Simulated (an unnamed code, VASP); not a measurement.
# Cross-check of TiS2 between VASP and the unnamed code, part 2 of 2

One calculation is typed for both programs; each brings its own data sets. How far apart do they land? The cell is taken from a series of runs on this material, whose earlier steps may have relaxed, scaled, displaced or heated it; both programs get it as it stands.

VASP 6.6.1 and the unnamed code.

So far: The structure; VASP: zone-centre phonons, PBE with D3(BJ).

## 3. The unnamed code: zone-centre phonons, PBE with D3(BJ)

Level of this step: the unnamed code beside VASP: Kohn-Sham DFT, plane waves, PBE with D3(BJ) (unnamed code).

The unnamed code runs on its PAW soft_1 files.

The same cell, functional, mesh and smearing now go to the unnamed code, which takes its cutoff from its data sets.

Input file input.yaml:

```yaml
crystal:
  lattice:
    - [3.3468236838, 0.0, 0.0]
    - [-1.6734118419, 2.8984343321, 0.0]
    - [0.0, 0.0, 5.4571963195]
  atoms:
    - { symbol: S, position: [0.3333333333, 0.6666666667, 0.2620325925] }
    - { symbol: S, position: [0.6666666667, 0.3333333333, 0.7379674075] }
    - { symbol: Ti, position: [0.0, 0.0, 0.0] }
kpoints:
  mp_grid: { grid: [15, 15, 8] }
hamiltonian:
  xc: pbe
  dispersion: d3bj
  pseudopotentials: { kind: paw, paw: { folder: soft_1 } }
scf:
  occupations: { method: methfessel_paxton, width: 0.2 }
output:
  eigenvalues: true
phonons:
  method: dfpt
```

On the command line:

```bash
$ dft run input.yaml --threads 4 --pin off --max-ram 10240MiB --backend cpu --events-out ev --progress --plain --runs-dir out
```

Numbers of over 12 decimals in the logs are rounded to 6 here.

The program printed:

```text
Engine: dft, x86_64-unknown-linux-gnu
Pseudopotentials: kind: paw
Pseudopotential: S, paw, valence charge 6, recommended cutoff 420 eV (normal), soft_1/S.paw
Pseudopotential: Ti, paw, valence charge 12, recommended cutoff 420 eV (normal), soft_1/Ti.paw
Functional definition: PBE
  parameter kappa = 0.804
  parameter beta = 0.066725
  exchange = pbe_x(kappa = kappa, mu = beta*pi^2/3)
  correlation = pbe_c(beta = beta)
Crystal: 3 atoms, lattice volume = 52.938 Å³
Basis set: ecut = 420 eV, 1039 PW (Γ), exchange–correlation on 48×48×80 points (8 copies of the dense FFT grid, shifted against one another)
Bands: 16, of which v1, the nominal top of the filled ones, is band 12 counted from 1 (11 counted from 0)
Symmetry: 12 space group operations
k-points: 488 of 1800 (irreducible under 2 space group operations, time reversal used)
Non-local potential: S, projectors of the file, l = 0: 2, l = 1: 2, l = 2: 1
Non-local potential: Ti, projectors of the file, l = 0: 3, l = 1: 2, l = 2: 3, l = 3: 1
PAW form: soft (Blöchl's): semilocal exchange-correlation on the pseudo side does not see the compensation charge
PAW one-centre angular grid: S, 110 points (default); XC on 64 Gauss nodes
PAW one-centre angular grid: Ti, 590 points (default); XC on 64 Gauss nodes
Initial density: superposition of atomic densities (chi_scale 0.1, normalization cell, long waves kept (reshape's long-wave potential 0.05 eV rms))
Initial wavefunctions: pseudopotential atomic-orbital guess
Functional: x = pbe(κ = 0.804, μ = 0.219515), c = pbe(β = 0.066725)
SCF iter   1: F=—  HF=-4310.671224 eV  |F-HF|=—  |Δ(HF+E_count)|=         —  Δρ=9.54e-2  dr2=1.48e1  ethr=3.10e-3  ⟨swp⟩=5.4  Hψ=41891  notcnv=0
preconditioner: auto → Kerker (q_TF=auto, 2.391 Å⁻¹)  [metal: Δε(μ)=0.019 eV  Ē_g=6.584 eV  σ=0.200 eV  W_gap=0.08  n_scr=10 (ndim 8)  ℏωp=20.4 eV  f_vac=0.000  D(μ)=1.32/eV (n_scr^D=2)]
SCF iter   2: F=—  HF=-4309.513505 eV  |F-HF|=—  |Δ(HF+E_count)|=    1.16e0  S|Δr|=    0.00e0  Δρ=4.93e-2  dr2=4.86e0  ethr=3.10e-3  ⟨swp⟩=2.7  Hψ=14124  notcnv=0  defer=1
SCF iter   3: F=—  HF=-4308.859581 eV  |F-HF|=—  |Δ(HF+E_count)|=   6.54e-1  S|Δr|=    0.00e0  Δρ=9.97e-3  dr2=1.68e-1  ethr=3.10e-3  ⟨swp⟩=3.1  Hψ=13816  notcnv=0
SCF iter   4: F=—  HF=-4308.837708 eV  |F-HF|=—  |Δ(HF+E_count)|=   2.19e-2  S|Δr|=    0.00e0  Δρ=3.76e-3  dr2=1.10e-2  ethr=7.02e-4  ⟨swp⟩=1.5  Hψ=11485  notcnv=0
SCF iter   5: F=—  HF=-4308.838955 eV  |F-HF|=—  |Δ(HF+E_count)|=   1.25e-3  S|Δr|=    0.00e0  Δρ=1.48e-3  dr2=1.64e-3  ethr=4.59e-5  ⟨swp⟩=2.0  Hψ=10795  notcnv=0
SCF iter   6: F=—  HF=-4308.839406 eV  |F-HF|=—  |Δ(HF+E_count)|=   4.50e-4  S|Δr|=    0.00e0  Δρ=4.22e-4  dr2=1.28e-4  ethr=6.85e-6  ⟨swp⟩=2.1  Hψ=10660  notcnv=0
SCF iter   7: F=—  HF=-4308.839438 eV  |F-HF|=—  |Δ(HF+E_count)|=   3.25e-5  S|Δr|=    0.00e0  Δρ=8.52e-5  dr2=5.61e-6  ethr=5.32e-7  ⟨swp⟩=2.4  Hψ=12575  notcnv=0
SCF iter   8: F=—  HF=-4308.839441 eV  |F-HF|=—  |Δ(HF+E_count)|=   2.94e-6  S|Δr|=    0.00e0  Δρ=2.08e-5  dr2=2.91e-7  ethr=2.34e-8  ⟨swp⟩=2.2  Hψ=11600  notcnv=0
SCF iter   9: F=—  HF=-4308.839442 eV  |F-HF|=—  |Δ(HF+E_count)|=   7.82e-7  S|Δr|=    0.00e0  Δρ=7.78e-6  dr2=4.54e-8  ethr=1.21e-9  ⟨swp⟩=2.2  Hψ=11625  notcnv=0
SCF iter  10: F=—  HF=-4308.839442 eV  |F-HF|=—  |Δ(HF+E_count)|=   1.24e-9  S|Δr|=    0.00e0  Δρ=8.14e-7  dr2=3.33e-10  ethr=1.89e-10  ⟨swp⟩=2.5  Hψ=11560  notcnv=0
SCF iter  11: F=—  HF=-4308.839442 eV  |F-HF|=—  |Δ(HF+E_count)|=  4.51e-10  S|Δr|=    0.00e0  Δρ=2.33e-7  dr2=2.98e-11  ethr=1.39e-12  ⟨swp⟩=2.3  Hψ=13992  notcnv=0
SCF iter  12: F=-4308.839442 eV  HF=-4308.839442 eV  |F-HF|=2.73e-12  |Δ(HF+E_count)|=  3.37e-11  S|Δr|=    0.00e0  Δρ=5.56e-8  dr2=1.91e-12  ethr=1.00e-12  ⟨swp⟩=7.2  Hψ=37100  notcnv=0
the search or the solves at the SCF's close seem to have found levels that the self-consistency loop had missed (the run counts 9). By its estimate they hold under 1e-12 electrons; where the run keeps them, the occupations were computed again with them
SCF 1 converged in 12 iterations: F = -4308.839442 eV  dr2 = 1.91e-12
  greatest PAW one-centre occupation: 0.999 electrons in one spin orbital (limit 2), on the Ti atom at site 2 (counted from 0), in its partial waves of l = 0
DFPT response loops at Γ: preconditioner auto → Kerker (q_TF=auto, 2.391 Å⁻¹) (partly filled bands, converged f_vac=0.001); β = 1.00, the filter's whole step (`scf.mixing.beta` (0.50) is not read by the response loops under this deck's `scf.mixing.preconditioner`; to damp them name `kerker` or `kerker_dos`, under which they read `scf.mixing.beta`, and type it under 1.00, their step now; both keys bind the ground state too); Broyden in place of MSR1
SCF converged after 12 iterations
Stability not checked: this state was not tested for a lower state beside it, because cold or Methfessel-Paxton smearing, or corrected tetrahedra, fill the levels in a way that the test cannot read (fill_not_monotonic; see scf.lower_state_search)
Free energy (F): -4308.839442 eV
Harris-Foulkes:  -4308.839442 eV  (|F-HF|=2.73e-12)
Internal energy: -4308.841688 eV  (E = F + TS)
E sigma→0 (E₀):  -4308.840003 eV
Entropy (-TS):   0.002247 eV (0.749 meV/atom)
Fermi energy:    8.931120 eV
--- Per-component energies (eV) ---
  E_band       = -188.792240
  E_kinetic    = 492.402138
  E_local      = -1508.703966  (includes V_loc(G=0)·N_el)
  E_nonlocal   = 128.353480
  E_hartree    = 601.364525
  E_xc         = -295.185770
  E_vxc        = -312.529956  (∫ρ·V_xc dr)
  E_paw        = -2258.053023  (= ΣΔE_a)
  E_vpaw       = -191.042911  (= ΣTr[D̂ρ^β])
  E_aug_tail   = -0.000073  (compensation charges beyond the density's cutoff)
  E_ewald      = -1467.763218
  E_disp       = -1.255782  (pairwise vdW)
  E_smearing   = 0.002247  (= −TS)
  E_closure    = 0.000000  (closes the sum)
  Σ components = -4308.839442   (vs F -4308.839442, Δ=0.00e0)
--- Band table (eV; the first three rows and the last of 488) ---
  k-point 0: bands = [... 8 lower, 6.1435, 9.1252, 9.1252, 9.1977, 9.4936, 9.4936, 9.8091, 12.3949]
  k-point 1: bands = [... 8 lower, 6.1542, 8.6664, 9.0776, 9.0776, 9.4903, 9.4903, 10.1061, 12.4670]
  k-point 2: bands = [... 8 lower, 6.1808, 7.7624, 8.9691, 8.9691, 9.4799, 9.4799, 10.3859, 12.6404]
  k-point 487: bands = [... 8 lower, 5.4704, 5.8299, 6.2721, 7.0762, 9.9705, 10.6306, 10.8908, 11.9666]
--- Phonons (Γ-DFPT): 4 representative perturbations + reference, on 488 of 1800 k-points (Σ response iterations 12) ---
  k mesh reduced under 2 symmetry operations, with k and −k counted as one. Each operation leaves every solved perturbation unchanged. A smaller set is not used because it would not reduce the number of displacements times k-points to solve
  ASR residual: 3.127e-5 → 0.000e0 eV/Å²; symmetrization residual: 4.448e-6 eV/Å²
  pairwise dispersion correction: d3bj (s6 = 1.0, s8 = 0.7875, a1 = 0.4289, a2_bohr = 4.4407), with the weights of each atom's references fixed at the reference crystal's, and the forces and stress that the weights' published response gives there kept as a pressure on the atom's counted neighbours (hamiltonian.dispersion)
  ASR residual per site (eV/Å²): 3.13e-5 3.13e-5 2.93e-6
  Γ frequencies (cm⁻¹): 0.00 0.00 0.00 177.01 177.01 245.28 245.28 346.91 387.09
  non-analytic LO–TO correction: not included (Born effective charges unavailable; polar crystals: no LO–TO splitting at Γ)
```

Elapsed: 46 s, on 4 threads of Intel Xeon at 2.70GHz, shared host; peak memory 1.5 GiB.

The column dr2 measures how far the density is from self-consistency, as an energy; F and HF (Harris–Foulkes) agree once it is small.

## 4. Differences

Known differences besides the potentials themselves: the cutoff is 420 eV in the unnamed code and 500 eV in VASP; the unnamed code takes the dispersion share of the force constants at frozen C6 weights, VASP differentiates the full forces; VASP uses finite displacements, the unnamed code perturbation theory. Total energies have different zeros and are not compared.

Compared:

```tsv
quantity	unnamed code	VASP	difference
optical mode 1 to 2 (cm⁻¹)	177.0	177.6	-0.35 %
optical mode 3 to 4 (cm⁻¹)	245.3	245.4	-0.06 %
optical mode 5 (cm⁻¹)	346.9	346.9	+0.02 %
optical mode 6 (cm⁻¹)	387.1	388.3	-0.31 %
```

Modes are paired by rising frequency, not by their patterns, so a pair may set unlike modes beside each other; they are those without the splitting of longitudinal modes.

## 5. What came out

```
r.m.s. difference of the optical zone-centre modes, each program's sorted by frequency (zone-centre phonons, PBE with D3(BJ)) : 0.62 cm⁻¹
```

In words: The r.m.s. difference of the optical zone-centre modes, each program's sorted by frequency is 0.62 cm⁻¹ (zone-centre phonons, PBE with D3(BJ)). Such differences can come from data sets, numerical settings and the points named under the comparisons, not from the functional's error against experiment.

[Lines on the potential files, build, host, timing and source positions are cut from VASP's logs without a mark.]

[Logs are printed without paths, hosts, clocks, repeated set-up lines and the standing remarks that a program may print on its own settings, such as how far it seeks lower states.]

[Hosts, paths, dates, database ids (printed as entryN), source tags and the programs' standing remarks are cut or masked in the printed files.]

[VASP runs that did not converge can be left out without a line of their own.]
